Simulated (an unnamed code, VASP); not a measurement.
# Cross-check of Ta24Al24O95 (V_O1) between VASP and the unnamed code

Wanted: the spread between two codes on one cell, functional and k mesh. The cell is taken from a series of runs on this material, whose earlier steps may have relaxed, scaled, displaced or heated it; both programs get it as it stands.

Main program and level: unnamed code; plane waves, with VASP 6.6.1 beside it; LDA.

## (1) The structure

The cell holds 143 atoms: 24 Ta, 24 Al and 95 O. Its edges and angles: a = 11.250 Å, b = 12.622 Å, c = 12.806 Å, α = 106.9°, β = 90.0°, γ = 107.3°. It derives from TaAlO4 (TaAlO4 (C2/m)). Nearest the centre at fractional (0.314, 0.442, 0.567): Al27 at 1.72 Å, Ta16 at 1.83 Å, Ta1 at 2.23 Å, O99 at 2.50 Å, O56 at 2.50 Å, O61 at 2.61 Å, O49 at 2.79 Å, O80 at 2.79 Å. The cell carries charge +1.

## (2) the unnamed code: single point, LDA

The unnamed code runs on its default PAW (the set named soft_2) files.

A single point takes one fixed geometry, so differences don't come from the geometry; what else differs is listed under the comparison.

input.yaml

```yaml
crystal:
  lattice:
    - [0.0, -11.24972198, 0.0]
    - [-12.05177286, 3.74990733, -0.00203299]
    - [3.90277822, 0.0, -12.1971294]
  atoms:
    - { symbol: Ta, position: [0.29836550607, 0.39502777221, 0.38469948007] }
    - { symbol: Ta, position: [0.03580112789, 0.10696064442, 0.11599819361] }
    - { symbol: Al, position: [0.26681349744, 0.30004622971, 0.08967446976] }
    - { symbol: Al, position: [0.06675996503, 0.20287409913, 0.41098434892] }
[... 3 atom lines left out ...]
    - { symbol: O, position: [0.02079920693, 0.05964291509, 0.43286504557] }
    - { symbol: O, position: [0.04919093488, 0.14379296638, 0.26352626908] }
[... 2 atom lines left out ...]
    - { symbol: O, position: [0.24735693167, 0.24204519325, 0.43165778671] }
[... 3 atom lines left out ...]
    - { symbol: Al, position: [0.06724514176, 0.20125634704, 0.91011614846] }
    - { symbol: O, position: [0.11960167209, 0.35868440934, 0.89795975246] }
[... 6 atom lines left out ...]
    - { symbol: Ta, position: [0.29837808778, 0.89518779922, 0.38373777718] }
[... 1 atom line left out ...]
    - { symbol: Al, position: [0.26699938736, 0.79942064008, 0.08895089234] }
    - { symbol: Al, position: [0.06734458525, 0.70193284894, 0.41008449555] }
[... 3 atom lines left out ...]
    - { symbol: O, position: [0.01973286792, 0.55885406077, 0.43269963322] }
[... 2 atom lines left out ...]
    - { symbol: O, position: [0.08796519519, 0.76325731436, 0.0704714932] }
    - { symbol: O, position: [0.24571023809, 0.73812800791, 0.42816146301] }
[... 2 atom lines left out ...]
    - { symbol: Al, position: [0.26801233818, 0.79970245154, 0.58863330893] }
    - { symbol: Al, position: [0.06702483222, 0.70118535441, 0.91002764667] }
    - { symbol: O, position: [0.11979134426, 0.85893435333, 0.8982169311] }
[... 2 atom lines left out ...]
    - { symbol: O, position: [0.01919205304, 0.5582225937, 0.93272911758] }
[... 5 atom lines left out ...]
    - { symbol: Ta, position: [0.36883929288, 0.10647356311, 0.11563296094] }
[... 2 atom lines left out ...]
    - { symbol: O, position: [0.45349640083, 0.3602331624, 0.39968167765] }
    - { symbol: O, position: [0.54730166489, 0.14217571049, 0.10130562237] }
    - { symbol: O, position: [0.64761653452, 0.44275672692, 0.06668524374] }
[... 1 atom line left out ...]
    - { symbol: O, position: [0.37989746516, 0.14332472248, 0.26319270598] }
[... 1 atom line left out ...]
    - { symbol: O, position: [0.42102364099, 0.26286325818, 0.0704202663] }
[... 2 atom lines left out ...]
    - { symbol: Ta, position: [0.36841725731, 0.10783184626, 0.61531914217] }
    - { symbol: Al, position: [0.60070910065, 0.3003993175, 0.58939815073] }
[... 4 atom lines left out ...]
    - { symbol: O, position: [0.35322331139, 0.05770301746, 0.93231867169] }
[... 5 atom lines left out ...]
    - { symbol: Ta, position: [0.36872577145, 0.60617375261, 0.11547570965] }
[... 2 atom lines left out ...]
    - { symbol: O, position: [0.45292969349, 0.85916837093, 0.39751145654] }
[... 3 atom lines left out ...]
    - { symbol: O, position: [0.3804515614, 0.64137975203, 0.26282991446] }
[... 2 atom lines left out ...]
    - { symbol: O, position: [0.57951322008, 0.73769126348, 0.42799082479] }
[... 3 atom lines left out ...]
    - { symbol: Al, position: [0.39945623621, 0.69855677575, 0.90760271984] }
[... 2 atom lines left out ...]
    - { symbol: O, position: [0.64677774483, 0.94268637634, 0.56638358067] }
[... 2 atom lines left out ...]
    - { symbol: O, position: [0.61901760356, 0.85769176114, 0.73568478165] }
    - { symbol: O, position: [0.42058133555, 0.76192293619, 0.56744071452] }
[... 4 atom lines left out ...]
    - { symbol: Al, position: [0.73379085007, 0.20129650131, 0.40958767372] }
[... 5 atom lines left out ...]
    - { symbol: O, position: [0.95339287134, 0.35894978908, 0.23646466207] }
[... 1 atom line left out ...]
    - { symbol: O, position: [0.91255846779, 0.23820469164, 0.42848507698] }
    - { symbol: Ta, position: [0.96469930589, 0.3944201651, 0.88385123059] }
[... 1 atom line left out ...]
    - { symbol: Al, position: [0.93281874451, 0.30045942679, 0.58946927584] }
[... 8 atom lines left out ...]
    - { symbol: O, position: [0.91259352944, 0.2376344063, 0.92882605046] }
[... 2 atom lines left out ...]
    - { symbol: Al, position: [0.93334123387, 0.79996825541, 0.08948404607] }
[... 2 atom lines left out ...]
    - { symbol: O, position: [0.88086847182, 0.64252970927, 0.10089662514] }
[... 5 atom lines left out ...]
    - { symbol: O, position: [0.91302479284, 0.73888283263, 0.42951776307] }
[... 8 atom lines left out ...]
    - { symbol: O, position: [0.71440770866, 0.64220727182, 0.76265321483] }
[... 2 atom lines left out ...]
    - { symbol: O, position: [0.91274311988, 0.73811037385, 0.92888076354] }
  host:
    repeats: [3, 2, 2]
    atoms:
      - { symbol: Ta, position: [0.89406286, 0.78812572, 0.76801981] }
      - { symbol: Ta, position: [0.10593714, 0.21187428, 0.23198019] }
      # ... 10 more atoms of the perfect host
total_charge: 1
basis:
  ecutwfc: 420
  xc_grid: 2
hamiltonian:
  xc: lda
kpoints:
  mp_grid: { grid: [1, 1, 1] }
magnetization:
  spin_polarized: true
  initial_magnetization: 1
  spin_locking: { lock_magnetization: hard }
scf:
  occupations: { method: fermi_dirac, width: 0.01 }
  max_iter: 60
output:
  forces: true
  charged_corrections:
    epsilon: [[3.73, 0.0, 0.13], [0.0, 4.06, 0.0], [0.13, 0.0, 3.92]]
    static_epsilon: [[9.93, 0.0, 0.99], [0.0, 13.23, 0.0], [0.99, 0.0, 9.87]]
    defect_position: [0.31406, 0.44218, 0.56699]
  eigenvalues: true
checkpoint:
  read: "../qp1_M1.relax_smeared.run"
  write: "../cc1.qp1_M1.l0.run"
  compress: false
  write_wavefunctions: false
  write_every: 100000
```

On the command line:

```
$ dft run input.yaml --threads 4 --pin off --max-ram 15073MiB --backend cpu --events-out ev --progress --plain --runs-dir out
```

Numbers of over 12 decimals in the logs are rounded to 6 here.

The log of the run:

```text
Warning: checkpoint.read: the run can stay near the saved state's solution: 143 site(s) moved relative to the saved geometry (max |Δs| = 2.147e-2 fractional); the SCF starts from the saved state under `checkpoint.density_extrapolation: transplant`, in force with no word given; its orbitals are not used off its sites. A run without `checkpoint.read` takes nothing of the state. A lower free energy from it at the same positions (and U, V and field ramp, if any), with starting moments typed, shows a solution that this start missed, and an equal or higher one rules none out (checkpoint.read, Limitations, in the input reference)
Engine: dft, aarch64-unknown-linux-gnu
Pseudopotentials: kind: paw
Pseudopotential: Ta, paw, valence charge 13, recommended cutoff 420 eV (normal), Ta.paw
Pseudopotential: Al, paw, valence charge 3, recommended cutoff 420 eV (normal), Al.paw
Pseudopotential: O, paw, valence charge 6, recommended cutoff 420 eV (normal), O.paw
Functional definition: SPW92
  exchange = slater_x
  correlation = pw_c
Crystal: 143 atoms, lattice volume = 1653.765 Å³
Basis set: ecut = 420 eV, 32329 PW (Γ), exchange–correlation on 160×180×180 points (8 copies of the dense FFT grid, shifted against one another)
Bands: 620, of which v1, the nominal top of the filled ones, is band 477 counted from 1 (476 counted from 0)
Symmetry: 1 space group operations
Space group: P1 (ITA 1), of the structure as read, at distance tolerance 1.2e-4 Å
Magnetic group: BNS 1.1 (UNI 1), of the structure as read, at distance tolerance 1.2e-4 Å
k-points: 1
Non-local potential: Ta, projectors of the file, l = 0: 3, l = 1: 2, l = 2: 2, l = 3: 1
Non-local potential: Al, projectors of the file, l = 0: 2, l = 1: 2, l = 2: 1
Non-local potential: O, projectors of the file, l = 0: 2, l = 1: 2, l = 2: 1
PAW form: soft (Blöchl's): semilocal exchange-correlation on the pseudo side does not see the compensation charge
PAW frozen core: Ta, regenerated for the run's functional, and the local potential with it (the file was generated under x = pbe(κ = 0.804, μ = 0.219515), c = pbe(β = 0.066725))
PAW frozen core: Al, regenerated for the run's functional, and the local potential with it (the file was generated under x = pbe(κ = 0.804, μ = 0.219515), c = pbe(β = 0.066725))
PAW frozen core: O, regenerated for the run's functional, and the local potential with it (the file was generated under x = pbe(κ = 0.804, μ = 0.219515), c = pbe(β = 0.066725))
PAW one-centre angular grid: Ta, 590 points (default); XC on 64 Gauss nodes
PAW one-centre angular grid: Al, 110 points (default); XC on 64 Gauss nodes
PAW one-centre angular grid: O, 110 points (default); XC on 64 Gauss nodes
Initial density: read from a saved state, or passed on in memory by an earlier SCF of this step, an earlier step, the calling program or the single point that the run made first, carried with its atoms to this geometry
Starting moments: Σ|m| = 1 μB on 143 of 143 sites; this step starts from the density that it was given
Initial wavefunctions: pseudopotential atomic-orbital guess
Functional: x = slater, c = lda
iter 1 solved again at ethr=5.72e-5 eV; its pass at ethr=3.10e-3 eV (dr2=5.45e-1 eV) is discarded
SCF iter   1: F=—  HF=-297639.415770 eV  |F-HF|=—  |Δ(HF+E_count)|=         —  Δρ=3.55e-3 (↑3.55e-3 ↓3.48e-3)  dr2=5.44e-1  dr2_m=1.79e-2  M=1.000 μB ∫|m|=1.072 μB  β_m=0.30  ethr=5.72e-5  ⟨swp⟩=6.0  Hψ=7183  notcnv=0
preconditioner: auto → Resta (q_TF=auto, 2.489 Å⁻¹)  ε∞=4.7  [insulator: Δε(μ)=1.576 eV  Ē_g=13.132 eV  σ=0.010 eV  W_gap=1.00  n_scr=426 (ndim 8)  ℏωp=25.2 eV  f_vac=0.090  D(μ)=0.00/eV (n_scr^D=0)  ε∞_Penn≈4.7]
spin=Collinear: Resta preconditioning applied to the charge; magnetization (m = ρ↑ − ρ↓) channel mixes plain (no charge-response kernel on spin).
SCF iter   2: F=—  HF=-297639.328474 eV  |F-HF|=—  |Δ(HF+E_count)|=   8.73e-2  Δρ=2.35e-3 (↑2.35e-3 ↓2.24e-3)  dr2=2.18e-1  dr2_m=8.85e-3  M=1.000 μB ∫|m|=1.068 μB  β_m=0.52  ethr=5.71e-5  ⟨swp⟩=3.0  Hψ=2439  notcnv=0
SCF iter   3: F=—  HF=-297639.276146 eV  |F-HF|=—  |Δ(HF+E_count)|=   5.23e-2  Δρ=7.94e-4 (↑7.63e-4 ↓7.94e-4)  dr2=3.52e-2  dr2_m=5.72e-4  M=1.000 μB ∫|m|=1.062 μB  β_m=0.51  ethr=2.29e-5  ⟨swp⟩=6.0  Hψ=2787  notcnv=0
SCF iter   4: F=—  HF=-297639.269029 eV  |F-HF|=—  |Δ(HF+E_count)|=   7.12e-3  Δρ=2.03e-4 (↑2.03e-4 ↓1.87e-4)  dr2=3.41e-3  dr2_m=2.34e-5  M=1.000 μB ∫|m|=1.060 μB  β_m=0.70  ethr=3.69e-6  ⟨swp⟩=3.5  Hψ=2535  notcnv=0  defer=82
SCF iter   5: F=—  HF=-297639.268307 eV  |F-HF|=—  |Δ(HF+E_count)|=   7.22e-4  Δρ=1.22e-4 (↑1.20e-4 ↓1.22e-4)  dr2=1.04e-3  dr2_m=2.91e-6  M=1.000 μB ∫|m|=1.059 μB  β_m=0.63  ethr=3.58e-7  ⟨swp⟩=2.0  Hψ=2156  notcnv=0  defer=82
[...]
k-point 0 ↓: bands = [... 473 lower, 6.5280, 6.5938, 6.6100, 8.0693, 9.8167, 10.5759, 10.6913, 10.8340, ... 139 higher]
```

Wall time 1.9 min (4 threads of Arm Neoverse V1, shared host); peak memory 4.6 GiB.

## (3) VASP: single point, LDA

The same cell, functional (in two slightly different forms), mesh and smearing now go to VASP, with its own data sets.

Lines of VASP's logs that name or quote its potential files are left out.

INCAR

```
SYSTEM = Ta24Al24O95
PREC = Accurate
ENCUT = 520
EDIFF = 1E-06
NELM = 200
ISMEAR = -1
SIGMA = 0.01
LREAL = Auto
ALGO = Normal
GGA = CA
NELECT = 905
NBANDS = 552
ISPIN = 2
MAGMOM = 0.01 0 0 0 0 0 0 -0 0 0 -0 0 -0 0 -0 0.08 0 0 -0 0 0 0 0 -0 0 -0 0.01 -0 0 0 -0 0 0 -0 -0 -0 0 0 -0 0 0 0 -0 0 0 0 0 0 0.01 0 0 0 0 0.02 0 0.03 0 -0 0 0 0.03 0.01 0 0 0 0 -0 0 0 0 0 -0 -0 0 0 -0 0 -0 -0 0.01 -0 -0 0 0 0 0 0 0 0 0 -0 -0 -0 0.01 0 0 0 0 0.02 0 0 -0 0 -0 -0 0 0 -0.01 0 0.04 -0 0 0 -0 0 0 0 0 0 0 0 0 0 -0 -0 0 0 0 0 0 -0 0 0 0 0 -0 -0 0 0 -0 -0 -0 -0
LASPH = .TRUE.
LMAXMIX = 4
LORBIT = 11
LWAVE = .FALSE.
LCHARG = .FALSE.
ISIF = 2
NUPDOWN = 1
GGA_COMPAT = .FALSE.
```

POSCAR

```
Ta24Al24O95
1.0
    0.0000000000    -11.2497219756      0.0000000000
  -12.0517728624      3.7499073252     -0.0020329923
    3.9027782187      0.0000000000    -12.1971294045
Ta Al O
24 24 95
Direct
    0.2983655061      0.3950277722      0.3846994801
    0.0358011279      0.1069606444      0.1159981936
    0.2981226891      0.3942487847      0.8835522185
    0.0370575389      0.1082892694      0.6156705052
[... 3 atom lines left out ...]
    0.0359142817      0.6070139513      0.6155518765
    0.6318527635      0.3950185243      0.3837321916
[... 2 atom lines left out ...]
    0.3684172573      0.1078318463      0.6153191422
[... 3 atom lines left out ...]
    0.3672818160      0.6019703390      0.6139029124
    0.9648596746      0.3950834644      0.3838019823
[... 6 atom lines left out ...]
    0.7022020583      0.6069394040      0.6154720651
[... 1 atom line left out ...]
    0.0667599650      0.2028740991      0.4109843489
    0.2695032668      0.3080769429      0.5892739205
[... 3 atom lines left out ...]
    0.2680123382      0.7997024515      0.5886333089
[... 2 atom lines left out ...]
    0.4017707528      0.2026014990      0.4107214122
    0.6007091006      0.3003993175      0.5893981507
[... 2 atom lines left out ...]
    0.4002205122      0.7010905235      0.4098173863
    0.5981844487      0.7990865589      0.5884884825
    0.3994562362      0.6985567757      0.9076027198
[... 2 atom lines left out ...]
    0.9328187445      0.3004594268      0.5894692758
[... 5 atom lines left out ...]
    0.1200930492      0.3604367250      0.3998915482
[... 2 atom lines left out ...]
    0.0207992069      0.0596429151      0.4328650456
    0.0491909349      0.1437929664      0.2635262691
    0.2871566148      0.3613065145      0.2369418503
[... 1 atom line left out ...]
    0.2473569317      0.2420451933      0.4316577867
[... 1 atom line left out ...]
    0.2153429894      0.1458170099      0.6016836582
[... 2 atom lines left out ...]
    0.2879013374      0.3636773937      0.7361732568
    0.0879938731      0.2656632266      0.5709628325
[... 4 atom lines left out ...]
    0.0197328679      0.5588540608      0.4326996332
[... 5 atom lines left out ...]
    0.2148801291      0.6397292722      0.6011840443
[... 2 atom lines left out ...]
    0.0472195914      0.6422942403      0.7627378431
[... 3 atom lines left out ...]
    0.4534964008      0.3602331624      0.3996816776
[... 2 atom lines left out ...]
    0.3522618631      0.0593487190      0.4326219867
[... 3 atom lines left out ...]
    0.5795659695      0.2381044678      0.4283605222
[... 2 atom lines left out ...]
    0.6495790567      0.4431474109      0.5663339843
[... 2 atom lines left out ...]
    0.6205179909      0.3594180019      0.7366218201
    0.4224233363      0.2655018364      0.5707831485
[... 4 atom lines left out ...]
    0.3526492822      0.5583106233      0.4346832261
[... 5 atom lines left out ...]
    0.5448890237      0.6395394619      0.6010704878
[... 1 atom line left out ...]
    0.3525113936      0.5577024932      0.9336579066
    0.3766712040      0.6302362259      0.7607805771
[... 1 atom line left out ...]
    0.4205813356      0.7619229362      0.5674407145
[... 8 atom lines left out ...]
    0.9125584678      0.2382046916      0.4284850770
[... 2 atom lines left out ...]
    0.9791345085      0.4432115706      0.5664088327
[... 2 atom lines left out ...]
    0.9524252462      0.3593897614      0.7366918557
[... 5 atom lines left out ...]
    0.6863268269      0.5587942053      0.4326598140
[... 8 atom lines left out ...]
    0.7144077087      0.6422072718      0.7626532148
[... 2 atom lines left out ...]
    0.9127431199      0.7381103738      0.9288807635
```

KPOINTS

```
Automatic mesh
0
Gamma
1 1 1
0 0 0
```

Potentials, in the order of the species: Ta_pv, Al and O (LDA family, release 64).

On the command line:

```
$ export OMP_NUM_THREADS=4
$ mpirun -np 1 vasp_gam
```

The log of the run:

```text
[banner, memory and clock lines left out]
running    1 mpi-ranks, on    1 nodes
[...]
Offloading initialized ...    1 GPUs detected
[...]
LDA part: xc-table for (Slater(with rela. corr.)+CA(PZ))
 , standard interpolation
 POSCAR, INCAR and KPOINTS ok, starting setup
[...]
entering main loop
       N       E                     dE             d eps       ncg     rms          rms(c)
DAV:   1     0.114843948974E+05    0.11484E+05   -0.54787E+05  2208   0.172E+03
DAV:   2    -0.237448530609E+03   -0.11722E+05   -0.11197E+05  2920   0.482E+02
DAV:   3    -0.157658168843E+04   -0.13391E+04   -0.13249E+04  2416   0.174E+02
DAV:   4    -0.161662943475E+04   -0.40048E+02   -0.39826E+02  2592   0.307E+01
DAV:   5    -0.161741404538E+04   -0.78461E+00   -0.78203E+00  2560   0.427E+00BRMIX: very serious problems
 the old and the new charge density differ
 old charge density:   906.00000 new  905.00000
    0.197E+02
DAV:   6    -0.139028586653E+04    0.22713E+03   -0.10761E+03  2632   0.522E+01    0.751E+01
DAV:   7    -0.138618903893E+04    0.40968E+01   -0.73744E+01  2520   0.142E+01    0.442E+01
DAV:   8    -0.138404026857E+04    0.21488E+01   -0.82928E+00  2584   0.576E+00    0.457E+00
DAV:   9    -0.138387095759E+04    0.16931E+00   -0.11338E+00  2552   0.224E+00    0.182E+00
[...]
DAV:  17    -0.138387026275E+04   -0.11682E-05   -0.19896E-05  2624   0.902E-03    0.984E-03
DAV:  18    -0.138387026155E+04    0.11999E-05   -0.50727E-06  2208   0.443E-03    0.459E-03
DAV:  19    -0.138387026118E+04    0.37436E-06   -0.21346E-06  1480   0.355E-03
   1 F= -.13838703E+04 E0= -.13838703E+04  d E =-.111752E-10  mag=     1.0000
```

From OUTCAR (step 3):

```text
 magnetization (x)
# of ion       s       p       d       tot
------------------------------------------
    1        0.001   0.012   0.016   0.029
    2        0.000   0.000   0.000   0.000
    3        0.000   0.001   0.005   0.006
    4        0.000   0.000   0.001   0.001
    5        0.000  -0.000   0.000   0.000
    6       -0.000   0.000   0.000   0.000
[...]
141        0.000  -0.000   0.000  -0.000
  142        0.000  -0.000   0.000  -0.000
  143        0.000  -0.000   0.000  -0.000
--------------------------------------------------
tot          0.055   0.233   0.206   0.493
```

The run ends at a pressure of -0.02 GPa, with forces up to 2.9 eV/Å.

## (4) Comparison

Known differences besides the potentials themselves: VASP starts from the moments at which the unnamed code ended; the two LDA forms differ slightly; the cutoff is 420 eV in the unnamed code and 520 eV in VASP (PREC = Accurate, projectors in real space); VASP's log shows a relativistic correction to its local exchange, the unnamed code's none; site moments are counted in spheres of each program's own size. Total energies have different zeros and are not compared.

Compared:

```tsv
quantity	unnamed code	VASP	difference
total moment, fixed by the input (μB)	1.00	1.00	0.00
moment on Ta16 (μB)	0.08	0.24	-0.16
```

Forces on 8 of the 143 atoms, those with the largest forces and the largest differences (eV/Å; atoms numbered as in POSCAR):

```tsv
atom	unnamed code x, y, z	VASP x, y, z
Ta1	0.062, 0.003, 3.080	0.117, 0.004, 2.914
Ta16	-2.152, 0.001, -0.550	-2.027, 0.002, -0.371
Al27	2.679, 0.009, -0.500	2.650, 0.011, -0.481
O54	0.053, 0.000, -1.311	0.033, -0.001, -1.094
O61	-0.684, -0.003, 1.204	-0.714, -0.003, 1.388
O105	0.324, 0.999, 0.027	0.271, 0.977, 0.038
O108	-0.066, 0.001, 1.035	-0.038, -0.004, 0.814
O110	0.827, 0.007, -0.696	0.779, 0.007, -0.710
```

The forces differ by 71 meV/Å r.m.s., which is 22.0 % of the r.m.s. force of 0.321 eV/Å (both taken over all components). The cell carries a charge of +1 e against a uniform background, so its pressure also hangs on how the neutralising background is counted, and in a defect's cell a gap may be the spacing between its levels. The two runs ended with unlike total or site moments, perhaps in different magnetic states; the other differences may follow from that, so they don't measure the programs' precision.

## (5) What came out

```
difference in moment on Ta16 (single point, LDA) : -0.16 μB
r.m.s. force difference (single point, LDA)      : 22 % of the r.m.s. force
```

The r.m.s. force difference is 22 % of the r.m.s. force (single point, LDA), beyond the 3 % picked in this series as the mark of a large difference. The data sets hold unlike numbers of valence electrons (953 in the unnamed code and 905 in VASP), so part of the differences may come from the potentials. The runs of the single point, LDA pair ended with unlike moments, so it says little about numerical agreement. By the marks of this series, far apart in the single point, LDA pair: the r.m.s. force difference, 22 % of the r.m.s. force. What causes the difference of the single point, LDA pair stays open here. How closely two codes agree says nothing of how well the functional describes the real material.

[Lines on the potential files, build, host, timing and source positions are cut from VASP's logs without a mark.]

[Logs are printed without paths, hosts, clocks, repeated set-up lines and the standing remarks that a program may print on its own settings, such as how far it seeks lower states.]

[Hosts, paths, dates, database ids (printed as entryN), source tags and the programs' standing remarks are cut or masked in the printed files.]

[VASP runs that did not converge can be left out without a line of their own.]
